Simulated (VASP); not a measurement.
# AgB2 (P6/mmm) in VASP: notebook

The runs below take AgB2 through single point, with r2SCAN.

All numbers are computed with VASP 6.6.1; they aren't measurements. Logs are shortened: lines on timing, memory, paths and dates and some standing lists are left out, and cuts for length are marked.

### Step 1. The crystal as given

It takes space group P6/mmm (No. 191, hexagonal). The conventional cell has a = 3.000 Å, b = 3.000 Å, c = 3.240 Å, α = 90.00°, β = 90.00°, γ = 120.00°. Ag (site symmetry 6/mmm) has 12 B at 2.37 Å as nearest neighbours. B (site symmetry -6m2) has 3 B at 1.73 Å as nearest neighbours.

### Step 2. Single point, r2SCAN

Contents of INCAR:

```
SYSTEM = AgB2
PREC = Accurate
ENCUT = 460
EDIFF = 1E-6
ISMEAR = -5
SIGMA = 0.05
LREAL = .False.
LASPH = .True.
NELM = 100
ALGO = Normal
ISIF = 2
LWAVE = .False.
LCHARG = .False.
METAGGA = R2SCAN
LMIXTAU = .True.
ADDGRID = .False.
```

Contents of KPOINTS:

```
regular mesh
0
Gamma
  6 6 5
  0 0 0
```

Contents of POSCAR:

```
AgB2
1.0
    3.0000000000      0.0000000000      0.0000000000
   -1.5000000000      2.5980762114      0.0000000000
    0.0000000000      0.0000000000      3.2400000000
Ag B
1 2
Direct
    0.0172000000      0.0014340000     -0.0107780000
    0.6537670000      0.3220700000      0.4709270000
    0.3421410000      0.7037590000      0.5156140000
```

Potentials or basis: VASP PAW PBE potentials, release 64 (Ag, B).

On the command line:

```bash
$ cat potpaw_PBE.64/Ag/POTCAR potpaw_PBE.64/B/POTCAR > POTCAR
$ mpirun -np 1 vasp_std > vasp.out
```

OUTCAR:

```text
SYSTEM = AgB2
   PREC = Accurate
   ENCUT = 460
   EDIFF = 1E-6
   ISMEAR = -5
   LREAL = .False.
   LASPH = .True.
   NELM = 100
   ISIF = 2
   METAGGA = R2SCAN

 Found     92 irreducible k-points:

 Following reciprocal coordinates:
            Coordinates               Weight
  0.000000  0.000000  0.000000      1.000000
  0.166667 -0.000000  0.000000      2.000000
  0.000000  0.166667  0.000000      2.000000
 -0.166667  0.166667  0.000000      2.000000
  0.333333  0.000000  0.000000      2.000000
  0.000000  0.333333  0.000000      2.000000
   k-points           NKPTS =     92   k-points in BZ     NKDIM =     92   number of bands    NBANDS=     12
   number of dos      NEDOS =    301   number of ions     NIONS =      3
   total plane-waves  NPLWV =  13824
   dimension x,y,z NGX =    24 NGY =   24 NGZ =   24
   dimension x,y,z NGXF=    48 NGYF=   48 NGZF=   48
   ions per type =               1   2
   NGX,Y,Z   is equivalent  to a cutoff of  13.30, 13.30, 12.31 a.u.
   NGXF,Y,Z  is equivalent  to a cutoff of  26.60, 26.60, 24.63 a.u.
 SYSTEM =  AgB2
   PREC   = accura    normal or accurate (medium, high low for compatibility)
   ISTART =      0    job   : 0-new  1-cont  2-samecut
   ICHARG =      2    charge: 1-file 2-atom 10-const
   ISPIN  =      1    spin polarized calculation?
   LNONCOLLINEAR =      F non collinear calculations
   LSORBIT =      F    spin-orbit coupling
   LASPH  =      T    aspherical Exc in radial PAW
   ENCUT  =  460.0 eV  33.81 Ry    5.81 a.u.   5.25  5.25  5.67*2*pi/ulx,y,z
   NELM   =    100;   NELMIN=  2; NELMDL= -5     # of ELM steps
   EDIFF  = 0.1E-05   stopping-criterion for ELM
   LREAL  =      F    real-space projection
   EDIFFG = 0.1E-04   stopping-criterion for IOM
   NSW    =      0    number of steps for IOM
   IBRION =     -1    ionic relax: 0-MD 1-quasi-New 2-CG
   NFREE  =      0    steps in history (QN), initial steepest desc. (CG)
   ISIF   =      2    stress and relaxation
   ISYM   =      2    0-nonsym 1-usesym 2-fastsym
   POTIM  = 0.5000    time-step for ionic-motion
   TEBEG  =    0.0;   TEEND  =   0.0 temperature during run
   PSTRESS=    0.0 pullay stress
   NELECT =      17.0000    total number of electrons
   NUPDOWN=      -1.0000    fix difference up-down
   EMIN   =  10.00;   EMAX   =-10.00  energy-range for DOS
   EFERMI =   0.00;   METHOD = LEGACY
   ISMEAR =    -5;   SIGMA  =   0.05  broadening in eV -4-tet -1-fermi 0-gaus
   EFERMI_NEDOS =   21; number of points for ismear=-14 and -15
   IALGO  =     38    algorithm
   IMIX   =      4    mixing-type and parameters
     AMIX     =   0.40;   BMIX     =  1.00
     AMIX_MAG =   1.60;   BMIX_MAG =  1.00
  volume/ion in A,a.u.               =       8.42        56.81
  Fermi-wavevector in a.u.,A,eV,Ry     =   1.434779  2.711340 28.008838  2.058591
  Thomas-Fermi vector in A             =   2.554150
   LORBIT       =      0    0 simple, 1 ext, 2 COOP (PROOUT), +10 PAW based schemes
   METAGGA = R2SCAN    functional components
   LHFCALC =     F    Hartree Fock is set to
   AEXX    =    0.0000 exact exchange contribution
   IVDW    =     0    specifies the selected vdW correction
   LEPSILON=     F    determine dielectric tensor
   LRPA    =     F    only Hartree local field effects (RPA)
 non-spin polarized calculation
 Fermi weights with tetrahedron method with Bloechl corrections
  energy-cutoff  :      460.00
  volume of cell :       25.25
 maximum number of plane-waves:       579
 NGX is ok and might be reduce to    24
   NGX = 11   NGY = 11   NGZ = 11

 number of electron      17.0000003 magnetization

 Free energy of the ion-electron system (eV)
  ---------------------------------------------------
  ext. energy  EPLUGINS =         0.00000000
  ---------------------------------------------------
  free energy    TOTEN  =       -32.99105407 eV

  energy without entropy =      -32.99105407  energy(sigma->0) =      -32.99105407

 E-fermi :  10.9121     XC(G=0): -14.2502

 val. band max:       11.0160887668   @ k =   0.0000   0.0000   0.0000
 cond. band min:      10.9905035942   @ k =   0.0000   0.1667   0.2000
 fundamental gap:     -0.0255851726
 Fermi energy:        10.9120987630

 k-point     1 :       0.0000    0.0000    0.0000
  band No.  band energies     occupation
      1      -4.4607      2.00000
      2       3.2750      2.00000
      3       3.6485      2.00000
      4       3.8356      2.00000
      5       5.2831      2.00000
      6       5.4282      2.00000
      7       7.4129      2.00000
      8      11.0161      1.97825
      9      12.7184     -0.78467
     10      15.5031      0.00000
     11      16.4275      0.00000
     12      17.5444      0.00000

 k-point     2 :       0.1667   -0.0000    0.0000
  band No.  band energies     occupation
      1      -3.8984      2.00000
      2       3.2903      2.00000
      3       3.5005      2.00000
      4       4.0674      2.00000
      5       4.2952      2.00000
      6       5.3178      2.00000
      7       9.0859      2.00000
      8       9.4633      2.00209
      9      10.6069      1.61285
     10      16.0752      0.00000
     11      16.9486      0.00000
     12      19.8169      0.00000

 k-point     3 :       0.0000    0.1667    0.0000
  band No.  band energies     occupation
      1      -3.9133      2.00000
      2       3.1831      2.00000
      3       3.4837      2.00000
      4       4.1908      2.00000
      5       4.4523      2.00000
      6       5.2302      2.00000
      7       8.9415      2.00000
      8       9.4508      2.00212
      9      10.7167      1.45403
     10      16.1654      0.00000
     11      17.6531      0.00000
     12      18.6382      0.00000

 k-point     4 :      -0.1667    0.1667    0.0000
  band No.  band energies     occupation
      1      -3.8978      2.00000
      2       3.2910      2.00000
      3       3.5159      2.00000
      4       4.0580      2.00000
      5       4.2820      2.00000
      6       5.3293      2.00000
      7       9.0834      2.00000
      8       9.4943      2.00153
      9      10.5388      1.70988
     10      16.0843      0.00000
     11      16.9976      0.00000
     12      19.8317      0.00000

 k-point     5 :       0.3333    0.0000    0.0000
  band No.  band energies     occupation
      1      -2.3121      2.00000
      2       2.1083      2.00000
      3       3.2497      2.00000
      4       3.5656      2.00000
      5       4.9966      2.00000
      6       5.1821      2.00000
      7       7.4489      2.00000
      8       8.3714      2.00000
      9      11.9307     -0.10330
     10      15.9776      0.00000
     11      17.1421      0.00000
     12      18.4253      0.00000

 k-point     6 :       0.0000    0.3333    0.0000
  band No.  band energies     occupation
      1      -2.3894      2.00000
      2       2.0052      2.00000
      3       3.4503      2.00000
      4       3.6271      2.00000
      5       4.9959      2.00000
      6       5.1857      2.00000
      7       7.4560      2.00000
      8       8.6107      2.00000
      9      11.4772      0.12155
     10      15.9877      0.00000
     11      17.4200      0.00000
     12      18.4753      0.00000

 [... further k-points ...]
[... 5 lines left out ...]
  --------------------------------------------------------------------------------------
  -------------------------------------------------------------------------------------
  Total        6.1582516      8.0707503     12.6667735     -0.0081731     -0.1580518      0.0431067
  in kB      390.7058015    512.0428900    803.6342439     -0.5185380    -10.0274809      2.7348717
  external PRESSURE =     568.7943118 kB  Pullay stress =       0.0000000 kB

 VOLUME and BASIS-vectors are now :
 -----------------------------------------------------------------------------
  energy-cutoff  :      460.00
  volume of cell :       25.25
      direct lattice vectors                 reciprocal lattice vectors
     3.000000000  0.000000000  0.000000000     0.333333333  0.192450090  0.000000000
    -1.500000000  2.598076211  0.000000000     0.000000000  0.384900179  0.000000000
     0.000000000  0.000000000  3.240000000     0.000000000  0.000000000  0.308641975

 POSITION                                       TOTAL-FORCE (eV/Angst)
 -----------------------------------------------------------------------------------
      0.04945      0.00373      3.20508        -0.299454      0.050641      0.252181
      1.47820      0.83676      1.52580         0.127125      1.567884      1.152085
     -0.02922      1.82842      1.67059         0.172329     -1.618525     -1.404267
 -----------------------------------------------------------------------------------
    total drift:                                0.000016      0.000046      0.000044

  FREE ENERGIE OF THE ION-ELECTRON SYSTEM (eV)
  ---------------------------------------------------
  free  energy   TOTEN  =       -32.9910540691 eV

  energy  without entropy=      -32.9910540691  energy(sigma->0) =      -32.99105407
```

It took 37 s on 1 thread of Intel Xeon 6975P-C (Granite Rapids), shared host; peak memory 0.16 GiB.

The run converged, but some of its settings lie outside the range that counts as converged, so its numbers aren't taken as properties of the crystal.

What came out:

```
Free energy            : -32.9911 eV
Pressure               : 56.9 GPa
Largest force          : 2.150 eV/Å
Band gap on the k mesh : none (metal or under the smearing width)
```

Caveat: the k mesh is coarse (spacing up to 0.40 Å⁻¹), so the values aren't converged; the PAW data sets were made with another functional, which shifts forces and pressure a little; tetrahedron occupations give inexact forces and stress in metals.

### Step 3. Single point, r2SCAN

Edit INCAR of step 2 so:

```diff
@@ -2,5 +2,5 @@
 PREC = Accurate
-ENCUT = 460
+ENCUT = 520
 EDIFF = 1E-6
-ISMEAR = -5
+ISMEAR = 0
 SIGMA = 0.05
```

KPOINTS is that of step 2.

Contents of POSCAR:

```
AgB2
1.0
    3.0000000000      0.0000000000      0.0000000000
   -1.5000000000      2.5980762114      0.0000000000
    0.0000000000      0.0000000000      3.2400000000
Ag B
1 2
Direct
    0.0000000000      0.0000000000      0.0000000000
    0.6666666667      0.3333333333      0.5000000000
    0.3333333333      0.6666666667      0.5000000000
```

Potentials or basis: VASP PAW PBE potentials, release 64 (Ag, B).

On the command line:

```bash
$ cat potpaw_PBE.64/Ag/POTCAR potpaw_PBE.64/B/POTCAR > POTCAR
$ mpirun -np 1 vasp_std > vasp.out
```

It took 13 s on 1 thread of Intel Xeon 6975P-C (Granite Rapids), shared host; peak memory 0.14 GiB.

These settings aren't checked as converged: the numbers below hold their error.

What came out:

```
Free energy            : -33.1666 eV
Pressure               : 53.7 GPa
Band gap on the k mesh : none (metal or under the smearing width)
```

Caveat: the k mesh is coarse (spacing up to 0.40 Å⁻¹), so the values aren't converged; the pressure on the cell as given is tens of GPa; the PAW data sets were made with another functional, which shifts forces and pressure a little.

### Step 4. Single point, r2SCAN

INCAR is that of step 3.

KPOINTS is that of step 3.

Contents of POSCAR:

```
AgB2
1.0
    3.0000000000      0.0000000000      0.0000000000
   -1.5000000000      2.5980762114      0.0000000000
    0.0000000000      0.0000000000      3.2400000000
Ag B
1 2
Direct
    0.0172000000      0.0014340000     -0.0107780000
    0.6537670000      0.3220700000      0.4709270000
    0.3421410000      0.7037590000      0.5156140000
```

Potentials or basis: VASP PAW PBE potentials, release 64 (Ag, B).

On the command line:

```bash
$ cat potpaw_PBE.64/Ag/POTCAR potpaw_PBE.64/B/POTCAR > POTCAR
$ mpirun -np 1 vasp_std > vasp.out
```

OUTCAR:

```text
SYSTEM = AgB2
   PREC = Accurate
   ENCUT = 520
   EDIFF = 1E-6
   ISMEAR = 0
   LREAL = .False.
   LASPH = .True.
   NELM = 100
   ISIF = 2
   METAGGA = R2SCAN

 Found     92 irreducible k-points:

 Following reciprocal coordinates:
            Coordinates               Weight
  0.000000  0.000000  0.000000      1.000000
  0.166667 -0.000000  0.000000      2.000000
  0.000000  0.166667  0.000000      2.000000
 -0.166667  0.166667  0.000000      2.000000
  0.333333  0.000000  0.000000      2.000000
  0.000000  0.333333  0.000000      2.000000
   k-points           NKPTS =     92   k-points in BZ     NKDIM =     92   number of bands    NBANDS=     12
[... 164 lines left out ...]
 [... further k-points ...]
[... 5 lines left out ...]
  --------------------------------------------------------------------------------------
  -------------------------------------------------------------------------------------
  Total        6.1066235      8.1892549     12.6043858     -0.0532617     -0.0795027     -0.0752959
  in kB      387.4302925    519.5613312    799.6761071     -3.3791486     -5.0439920     -4.7770948
  external PRESSURE =     568.8892436 kB  Pullay stress =       0.0000000 kB

 VOLUME and BASIS-vectors are now :
 -----------------------------------------------------------------------------
  energy-cutoff  :      520.00
  volume of cell :       25.25
      direct lattice vectors                 reciprocal lattice vectors
     3.000000000  0.000000000  0.000000000     0.333333333  0.192450090  0.000000000
    -1.500000000  2.598076211  0.000000000     0.000000000  0.384900179  0.000000000
     0.000000000  0.000000000  3.240000000     0.000000000  0.000000000  0.308641975

 POSITION                                       TOTAL-FORCE (eV/Angst)
 -----------------------------------------------------------------------------------
      0.04945      0.00373      3.20508        -0.321139      0.029425      0.248439
      1.47820      0.83676      1.52580         0.194899      1.737642      1.159614
     -0.02922      1.82842      1.67059         0.126239     -1.767067     -1.408053
 -----------------------------------------------------------------------------------
    total drift:                               -0.000007      0.000077      0.000044

  FREE ENERGIE OF THE ION-ELECTRON SYSTEM (eV)
  ---------------------------------------------------
  free  energy   TOTEN  =       -32.9785587151 eV

  energy  without entropy=      -32.9772057209  energy(sigma->0) =      -32.97788222
```

OSZICAR:

```text
N       E                     dE             d eps       ncg     rms          rms(c)
DAV:   1     0.565676287019E+02    0.56568E+02   -0.85072E+03  2224   0.136E+03
DAV:   2    -0.381549545298E+02   -0.94723E+02   -0.88917E+02  2456   0.283E+02
DAV:   3    -0.405184442383E+02   -0.23635E+01   -0.23186E+01  2696   0.466E+01
DAV:   4    -0.405313544204E+02   -0.12910E-01   -0.12906E-01  2460   0.368E+00
DAV:   5    -0.405314576966E+02   -0.10328E-03   -0.10326E-03  2696   0.326E-01    0.197E+01
DAV:   6    -0.331650391659E+02    0.73664E+01   -0.18347E+01  2424   0.712E+01    0.185E+01
DAV:   7    -0.330444334695E+02    0.12061E+00   -0.20186E+00  2348   0.216E+01    0.887E+00
DAV:   8    -0.329666762899E+02    0.77757E-01   -0.23425E-01  2532   0.563E+00    0.179E+00
DAV:   9    -0.329671729257E+02   -0.49664E-03   -0.33249E-02  2456   0.267E+00    0.311E-01
DAV:  10    -0.329749701263E+02   -0.77972E-02   -0.27242E-02  2392   0.204E+00    0.373E-01
DAV:  11    -0.329761960703E+02   -0.12259E-02   -0.19187E-03  2492   0.507E-01    0.163E-01
DAV:  12    -0.329784781407E+02   -0.22821E-02   -0.26403E-03  2380   0.642E-01    0.535E-02
DAV:  13    -0.329785444367E+02   -0.66296E-04   -0.13759E-04  2404   0.140E-01    0.107E-02
DAV:  14    -0.329785512757E+02   -0.68390E-05   -0.45827E-05  2472   0.876E-02    0.826E-03
DAV:  15    -0.329785569882E+02   -0.57125E-05   -0.28631E-06  2436   0.204E-02    0.624E-03
DAV:  16    -0.329785585288E+02   -0.15405E-05   -0.17494E-06  1544   0.179E-02    0.108E-03
DAV:  17    -0.329785587151E+02   -0.18637E-06   -0.23920E-07  1136   0.643E-03
   1 F= -.32978559E+02 E0= -.32977882E+02  d E =-.135299E-02
```

stdout:

```text
POSCAR found type information on POSCAR AgB
 POSCAR found :  2 types and       3 ions
 scaLAPACK will be used
 -----------------------------------------------------------------------------
|                                                                             |
|                                                                             |
|     You enforced a specific xc type in the INCAR file but a different       |
|     I HOPE YOU KNOW WHAT YOU ARE DOING!                                     |
|                                                                             |
 -----------------------------------------------------------------------------

 LDA part: xc-table for (None), standard interpolation
 POSCAR, INCAR and KPOINTS ok, starting setup
 FFT: planning ... GRIDC
 FFT: planning ... GRID_SOFT
 FFT: planning ... GRID
 WAVECAR not read
 entering main loop
```

Wall time 34 s (1 thread of Intel Xeon 6975P-C (Granite Rapids), shared host); peak memory 0.16 GiB.

These settings aren't checked as converged: the numbers below hold their error.

What came out:

| Quantity | Value |
| --- | --- |
| Free energy | -32.9786 eV |
| Pressure | 56.9 GPa |
| Largest force | 2.263 eV/Å |
| Band gap on the k mesh | none (metal or under the smearing width) |

Caveat: the k mesh is coarse (spacing up to 0.40 Å⁻¹), so the values aren't converged; the PAW data sets were made with another functional, which shifts forces and pressure a little.
